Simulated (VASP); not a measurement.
**Moments of BaMn2P2 against U**

How do the moments of BaMn2P2 change with U? The starting structure is a measured crystal structure from the Crystallography Open Database. The reference starts from antiferromagnetic moments, in one pattern that fits into this cell.

Main program and level: VASP 6.6.1; Kohn-Sham DFT with plane waves and PAW; PBEsol, PBEsol+U (Mn d 2 eV), PBEsol+U (Mn d 4 eV) and PBEsol+U (Mn d 6 eV).

**1. Starting point**

Symmetry: I4/mmm, No. 139, tetragonal system. Conventional cell: a = 4.037 Å, b = 4.037 Å, c = 13.061 Å, α = 90.00°, β = 90.00°, γ = 90.00°. Nearest to Ba lie 8 P at 3.41 Å. Nearest to Mn lie 4 P at 2.46 Å. Nearest to P lie 4 Mn at 2.46 Å and 4 Ba at 3.41 Å. Farther neighbours are not listed.

**2. Run with PBEsol**

PBEsol restores the gradient expansion of exchange and is tuned for the cells of solids.

File INCAR:

```
SYSTEM = BaMn2P2
PREC = Accurate
ENCUT = 400
EDIFF = 1E-06
NELM = 150
ISMEAR = 1
SIGMA = 0.1
LREAL = .FALSE.
ALGO = Normal
GGA = PS
NBANDS = 31
ISPIN = 2
MAGMOM = 0 4 -4 0 0
LMAXMIX = 4
LORBIT = 11
LWAVE = .FALSE.
LCHARG = .FALSE.
KPAR = 4
```

File POSCAR:

```
BaMn2P2
1.0
   -2.0185000000      2.0185000000      6.5305000000
    2.0185000000     -2.0185000000      6.5305000000
    2.0185000000      2.0185000000     -6.5305000000
Ba Mn P
1 2 2
Direct
    0.0000000000      0.0000000000      0.0000000000
    0.2500000000      0.7500000000      0.5000000000
    0.7500000000      0.2500000000      0.5000000000
    0.6430000000      0.6430000000      0.0000000000
    0.3570000000      0.3570000000      0.0000000000
```

File KPOINTS:

```
Automatic mesh
0
Gamma
10 10 10
0 0 0
```

Potentials, in the order of the species: Ba_sv, Mn_pv and P (PBE family, release 64).

Launch:

```
$ mpirun -np 4 vasp_std
```

The log of the run:

```text
[banner, memory and clock lines left out]
running    4 mpi-ranks, on    1 nodes
 distrk:  each k-point on    1 cores,    4 groups
 distr:  one band on    1 cores,    1 groups

 POSCAR found type information on POSCAR BaMnP
 POSCAR found :  3 types and       5 ions
|                                                                             |
|               ----> ADVICE to this user running VASP <----                  |
|                                                                             |
|     You enforced a specific xc type in the INCAR file but a different       |
|     [... a line on the potential file left out ...]
|     I HOPE YOU KNOW WHAT YOU ARE DOING!                                     |
|                                                                             |

 LDA part: xc-table for (Slater+PW92), standard interpolation
 POSCAR, INCAR and KPOINTS ok, starting setup
 FFT: planning ... GRIDC
 FFT: planning ... GRID_SOFT
 FFT: planning ... GRID
 WAVECAR not read
 entering main loop
       N       E                     dE             d eps       ncg     rms          rms(c)
DAV:   1     0.387552646643E+03    0.38755E+03   -0.21119E+04 13896   0.125E+03
DAV:   2    -0.110889044821E+02   -0.39864E+03   -0.38103E+03 13680   0.365E+02
DAV:   3    -0.402152463306E+02   -0.29126E+02   -0.28078E+02 16486   0.102E+02
DAV:   4    -0.411400545567E+02   -0.92481E+00   -0.91717E+00 16864   0.164E+01
DAV:   5    -0.411683688017E+02   -0.28314E-01   -0.28299E-01 17214   0.270E+00    0.226E+01
DAV:   6    -0.484101433227E+02   -0.72418E+01   -0.11413E+02 16953   0.768E+01    0.435E+01
DAV:   7    -0.359006010928E+02    0.12510E+02   -0.69476E+01 15825   0.631E+01    0.109E+01
DAV:   8    -0.365643215672E+02   -0.66372E+00   -0.45767E+00 14995   0.105E+01    0.563E+00
DAV:   9    -0.365401675312E+02    0.24154E-01   -0.66572E-01 17488   0.588E+00    0.328E+00
DAV:  10    -0.365630363895E+02   -0.22869E-01   -0.46506E-01 18333   0.510E+00    0.169E+00
DAV:  11    -0.365629605822E+02    0.75807E-04   -0.49115E-02 14218   0.160E+00    0.968E-01
DAV:  12    -0.365633653260E+02   -0.40474E-03   -0.16963E-02 18146   0.995E-01    0.264E-01
DAV:  13    -0.365633857504E+02   -0.20424E-04   -0.38382E-03 16644   0.420E-01    0.819E-02
DAV:  14    -0.365634161789E+02   -0.30429E-04   -0.17828E-04 15173   0.805E-02    0.658E-02
DAV:  15    -0.365634206160E+02   -0.44371E-05   -0.40792E-05 16536   0.462E-02    0.230E-02
DAV:  16    -0.365634215434E+02   -0.92739E-06   -0.87835E-06 14736   0.159E-02
   1 F= -.36563422E+02 E0= -.36563713E+02  d E =0.873207E-03  mag=     0.0000
```

Run time: 2.6 min. Hardware: 4 MPI ranks of Intel Xeon 6975P-C (Granite Rapids), shared host; peak memory 2.6 GiB.

The logs omit lines about the potential files and the build; timing stands in the text.

From OUTCAR (step 2):

```text
ion  position               nearest neighbor table
   1  0.000  0.000  0.000-   4 3.41   4 3.41   4 3.41   5 3.41   4 3.41   5 3.41   5 3.41   5 3.41
                             2 3.84   3 3.84   3 3.84   2 3.84   3 3.84   2 3.84   2 3.84   3 3.84
   2  0.250  0.750  0.500-   5 2.46   4 2.46   5 2.46   4 2.46   3 2.85   3 2.85   3 2.85   3 2.85
                             1 3.84   1 3.84   1 3.84   1 3.84
   3  0.750  0.250  0.500-   5 2.46   4 2.46   5 2.46   4 2.46   2 2.85   2 2.85   2 2.85   2 2.85
                             1 3.84   1 3.84   1 3.84   1 3.84
   4  0.643  0.643  0.000-   2 2.46   3 2.46   2 2.46   3 2.46   1 3.41   1 3.41   1 3.41   1 3.41

  LATTYP: Found a body centered tetragonal cell.
 ALAT       =     4.0370000000
 C/A-ratio  =     3.2353232598

 Subroutine GETGRP returns: Found 16 space group operations
 (whereof 16 operations were pure point group operations)

The static configuration has the point symmetry D_4h.

 Found    102 irreducible k-points:

   k-points           NKPTS =    102   k-points in BZ     NKDIM =    102   number of bands    NBANDS=     31

   dimension x,y,z NGX =    48 NGY =   48 NGZ =   48
   dimension x,y,z NGXF=    96 NGYF=   96 NGZF=   96

   ENCUT  =  400.0 eV  29.40 Ry    5.42 a.u.  11.62 11.62 11.62*2*pi/ulx,y,z

   NELECT =      46.0000    total number of electrons

 k-points in reciprocal lattice and weights: Automatic mesh
   0.00000000  0.00000000  0.00000000       0.001
   0.10000000 -0.00000000  0.00000000       0.008
   0.20000000 -0.00000000  0.00000000       0.008
   0.30000000 -0.00000000  0.00000000       0.008
   0.40000000 -0.00000000  0.00000000       0.008
   0.50000000 -0.00000000  0.00000000       0.004
   0.10000000  0.10000000  0.00000000       0.008
   0.20000000  0.10000000  0.00000000       0.016
   0.30000000  0.10000000  0.00000000       0.016
[...]
-0.40000000 -0.40000000  0.40000000       0.002
   0.50000000  0.50000000  0.50000000       0.001

 average (electrostatic) potential at core
       1 -34.6318       2 -69.1167       3 -69.1167       4 -82.6681       5 -82.6681

 E-fermi :   5.4291

 spin component 1
 k-point     1 :       0.0000    0.0000    0.0000
  band No.  band energies     occupation
    ...
     19       3.0191      1.00000
     20       3.2385      1.00000
     21       5.2840      1.02977
     22       5.2840      1.02977
     23       5.4269      0.51872
     24       5.7617     -0.00001
     25       5.8023     -0.00000
     26       6.7880     -0.00000
     27       7.4512      0.00000
     28       7.7759      0.00000
    ...

 k-point     2 :       0.1000   -0.0000    0.0000
  band No.  band energies     occupation
    ...
     19       3.1275      1.00000
     20       3.2933      1.00000
     21       4.9247      1.00000
     22       5.2302      1.00828
     23       5.3759      0.88719
     24       5.7972     -0.00000
     25       6.0204     -0.00000
     26       6.7786     -0.00000
     27       7.3733     -0.00000
     28       7.7447      0.00000
    ...

 k-point     3 :       0.2000   -0.0000    0.0000
  band No.  band energies     occupation
    ...
     19       3.3365      1.00000
     20       3.3478      1.00000
     21       4.4226      1.00000
     22       5.0757      1.00000
     23       5.1529      1.00033
     24       5.9599     -0.00000
     25       6.1747     -0.00000
     26       6.7853     -0.00000
     27       7.3694     -0.00000
     28       7.4981      0.00000
    ...

 k-point     4 :       0.3000   -0.0000    0.0000
  band No.  band energies     occupation
    ...
     19       3.3164      1.00000
     20       3.6027      1.00000
     21       4.0674      1.00000
     22       4.8515      1.00000
     23       4.8982      1.00000
     24       6.0216     -0.00000
     25       6.1963     -0.00000
     26       6.8029     -0.00000
     27       7.2724     -0.00000
     28       7.3484     -0.00000
    ...

 k-point     5 :       0.4000   -0.0000    0.0000
  band No.  band energies     occupation
    ...
     19       3.2291      1.00000
     20       3.8390      1.00000
     21       3.8511      1.00000
     22       4.6128      1.00000
     23       4.7579      1.00000
     24       5.9262     -0.00000
     25       6.2901     -0.00000
     26       6.7050     -0.00000
     27       7.1724     -0.00000
     28       7.3459     -0.00000
    ...

 k-point     6 :       0.5000   -0.0000    0.0000
  band No.  band energies     occupation
    ...
     19       3.1552      1.00000
     20       3.7312      1.00000
     21       3.9891      1.00000
     22       4.4771      1.00000
     23       4.7378      1.00000
     24       5.8827     -0.00000
     25       6.3206     -0.00000
     26       6.6397     -0.00000
     27       7.0743     -0.00000
     28       7.4592      0.00000
    ...

  Total       -4.9269716     -4.9269716     -4.5824330      0.0000000      0.0000000      0.0000000
  in kB      -74.1697321    -74.1697321    -68.9831111      0.0000000      0.0000000      0.0000000
  external PRESSURE =     -72.4408584 kB  Pullay stress =       0.0000000 kB

  energy-cutoff  :      400.00
  volume of cell :      106.43
      direct lattice vectors                 reciprocal lattice vectors
    -2.018500000  2.018500000  6.530500000     0.000000000  0.247708695  0.076563816
     2.018500000 -2.018500000  6.530500000     0.247708695  0.000000000  0.076563816
     2.018500000  2.018500000 -6.530500000     0.247708695  0.247708695  0.000000000

 POSITION                                       TOTAL-FORCE (eV/Angst)
 -----------------------------------------------------------------------------------
      0.00000      0.00000      0.00000         0.000000      0.000000      0.000000
      2.01850     -0.00000      3.26525         0.000000      0.000000     -0.000000
     -0.00000      2.01850      3.26525         0.000000      0.000000     -0.000000
      0.00000      0.00000      8.39822         0.000000      0.000000      0.990133
      0.00000      0.00000      4.66278        -0.000000     -0.000000     -0.990133
 -----------------------------------------------------------------------------------
    total drift:                                0.000000     -0.000000      0.000000

  FREE ENERGIE OF THE ION-ELECTRON SYSTEM (eV)
  ---------------------------------------------------
  free  energy   TOTEN  =       -36.5634215434 eV

  energy  without entropy=      -36.5642947507  energy(sigma->0) =      -36.56371261

 total charge
# of ion       s       p       d       tot
------------------------------------------
    1        2.004   5.582   0.310   7.896
    2        0.289   6.265   5.011  11.565
    3        0.289   6.265   5.011  11.565
    4        1.022   1.469   0.000   2.491
    5        1.022   1.469   0.000   2.491
--------------------------------------------------
tot          4.626  21.051  10.331  36.008

 magnetization (x)
# of ion       s       p       d       tot
------------------------------------------
    1        0.000   0.000   0.000   0.000
    2        0.038   0.051   3.280   3.369
    3       -0.038  -0.051  -3.280  -3.369
    4        0.000   0.000   0.000   0.000
    5        0.000   0.000   0.000   0.000
--------------------------------------------------
tot         -0.000   0.000   0.000  -0.000

[... 1 further part left out ...]
```

The PAW data sets were made with PBE, which is usual practice but a small mismatch for other functionals. At this level the cell is under a tension of 7.2 GPa, so at these settings it is away from equilibrium. Methfessel-Paxton smearing is not meant for a cell with a gap.

PBEsol: the moments inside the Mn spheres have a mean size of 3.37 μB, and the cell carries 0.00 μB, with a gap of 0.05 eV on the mesh.

**3. Run with PBEsol+U (Mn d 2 eV)**

The U is chosen by hand, not computed for this crystal, and pushes the named shell towards whole occupations. Against step 2 the input has LDAU = .TRUE., LDAUTYPE = 2, LDAUL = -1 2 -1, LDAUU = 0 2 0, LDAUJ = 0 0 0, LDAUPRINT = 1 and LASPH = .TRUE..

INCAR, as its differences from that of step 2:

```diff
@@ -13,2 +13,9 @@
 MAGMOM = 0 4 -4 0 0
+LDAU = .TRUE.
+LDAUTYPE = 2
+LDAUL = -1 2 -1
+LDAUU = 0 2 0
+LDAUJ = 0 0 0
+LDAUPRINT = 1
+LASPH = .TRUE.
 LMAXMIX = 4
```

POSCAR is that of step 2.

KPOINTS is that of step 2.

Launch:

```
$ mpirun -np 4 vasp_std
```

The log of the run:

```text
[banner, memory and clock lines left out]
running    4 mpi-ranks, on    1 nodes
[...]
[... a notice as in an earlier step ...]

 LDA part: xc-table for (Slater+PW92), standard interpolation
 POSCAR, INCAR and KPOINTS ok, starting setup
[...]
entering main loop
       N       E                     dE             d eps       ncg     rms          rms(c)
DAV:   1     0.391783561402E+03    0.39178E+03   -0.21129E+04 13888   0.125E+03
DAV:   2    -0.740502054452E+01   -0.39919E+03   -0.38186E+03 13680   0.365E+02
DAV:   3    -0.365449448778E+02   -0.29140E+02   -0.28207E+02 16527   0.102E+02
DAV:   4    -0.374492703103E+02   -0.90433E+00   -0.89764E+00 16902   0.164E+01
[...]
DAV:  15    -0.341409861652E+02   -0.32203E-05   -0.59089E-05 15476   0.471E-02    0.469E-02
DAV:  16    -0.341409922416E+02   -0.60763E-05   -0.31559E-05 18202   0.521E-02    0.177E-02
DAV:  17    -0.341409929594E+02   -0.71786E-06   -0.57426E-06 12569   0.166E-02
   1 F= -.34140993E+02 E0= -.34141143E+02  d E =0.450432E-03  mag=     0.0000
```

It took 3.1 min on 4 MPI ranks; peak memory 2.6 GiB; 12 min of CPU time.

From OUTCAR (step 3):

```text
  Total       -1.0135800     -1.0135800     -1.4264676      0.0000000      0.0000000      0.0000000
  in kB      -15.2582489    -15.2582489    -21.4737832      0.0000000      0.0000000      0.0000000
  external PRESSURE =     -17.3300937 kB  Pullay stress =       0.0000000 kB

 POSITION                                       TOTAL-FORCE (eV/Angst)
 -----------------------------------------------------------------------------------
      0.00000      0.00000      0.00000        -0.000000     -0.000000     -0.000000
      2.01850     -0.00000      3.26525        -0.000000     -0.000000     -0.000000
     -0.00000      2.01850      3.26525        -0.000000     -0.000000     -0.000000
      0.00000      0.00000      8.39822        -0.000000     -0.000000      0.108126
      0.00000      0.00000      4.66278         0.000000      0.000000     -0.108126
 -----------------------------------------------------------------------------------
    total drift:                                0.000000     -0.000000      0.000000

  FREE ENERGIE OF THE ION-ELECTRON SYSTEM (eV)
  ---------------------------------------------------
  free  energy   TOTEN  =       -34.1409929594 eV

  energy  without entropy=      -34.1414433916  energy(sigma->0) =      -34.14114310

 magnetization (x)
# of ion       s       p       d       tot
------------------------------------------
    1        0.000   0.000   0.000   0.000
    2        0.044   0.061   3.801   3.906
    3       -0.044  -0.061  -3.801  -3.906
    4        0.000   0.000   0.000   0.000
    5        0.000   0.000   0.000   0.000
--------------------------------------------------
tot          0.000   0.000   0.000   0.000

[... 2 parts as in an earlier step ...]

[... 1 further part left out ...]
[key lines of the parts left out:]
E-fermi :   5.3257
```

PBEsol+U (Mn d 2 eV): the moments inside the Mn spheres have a mean size of 3.91 μB, and the cell carries 0.00 μB, with a gap of 0.31 eV on the mesh.

**4. Run with PBEsol+U (Mn d 4 eV)**

Against step 2 the input has LDAU = .TRUE., LDAUTYPE = 2, LDAUL = -1 2 -1, LDAUU = 0 4 0, LDAUJ = 0 0 0, LDAUPRINT = 1 and LASPH = .TRUE..

INCAR, as its differences from that of step 3:

```diff
@@ -16,3 +16,3 @@
 LDAUL = -1 2 -1
-LDAUU = 0 2 0
+LDAUU = 0 4 0
 LDAUJ = 0 0 0
```

POSCAR is that of step 3.

KPOINTS is that of step 3.

Launch:

```
$ mpirun -np 4 vasp_std
```

The log of the run:

```text
[... set-up lines as in an earlier step ...]
 entering main loop
       N       E                     dE             d eps       ncg     rms          rms(c)
DAV:   1     0.395756452453E+03    0.39576E+03   -0.21141E+04 13888   0.125E+03
DAV:   2    -0.385440286669E+01   -0.39961E+03   -0.38236E+03 13641   0.366E+02
DAV:   3    -0.330678611150E+02   -0.29213E+02   -0.28338E+02 16618   0.102E+02
DAV:   4    -0.339487556743E+02   -0.88089E+00   -0.87595E+00 16867   0.163E+01
[...]
DAV:  14    -0.322959934210E+02   -0.23363E-04   -0.90262E-05 15289   0.712E-02    0.412E-02
DAV:  15    -0.322960065458E+02   -0.13125E-04   -0.31930E-05 15542   0.540E-02    0.150E-02
DAV:  16    -0.322960069079E+02   -0.36218E-06   -0.42402E-06 15120   0.134E-02
   1 F= -.32296007E+02 E0= -.32296153E+02  d E =0.437870E-03  mag=     0.0000
```

Run time: 2.9 min. Hardware: 4 MPI ranks; peak memory 2.6 GiB; 11 min of CPU time.

[end of part 1 of 2]

[Lines on the potential files, build, host, timing and source positions are cut from VASP's logs without a mark.]

[Logs are printed without paths, hosts, clocks, repeated set-up lines and the standing remarks that a program may print on its own settings, such as how far it seeks lower states.]

[Hosts, paths, dates, database ids (printed as entryN), source tags and the programs' standing remarks are cut or masked in the printed files.]
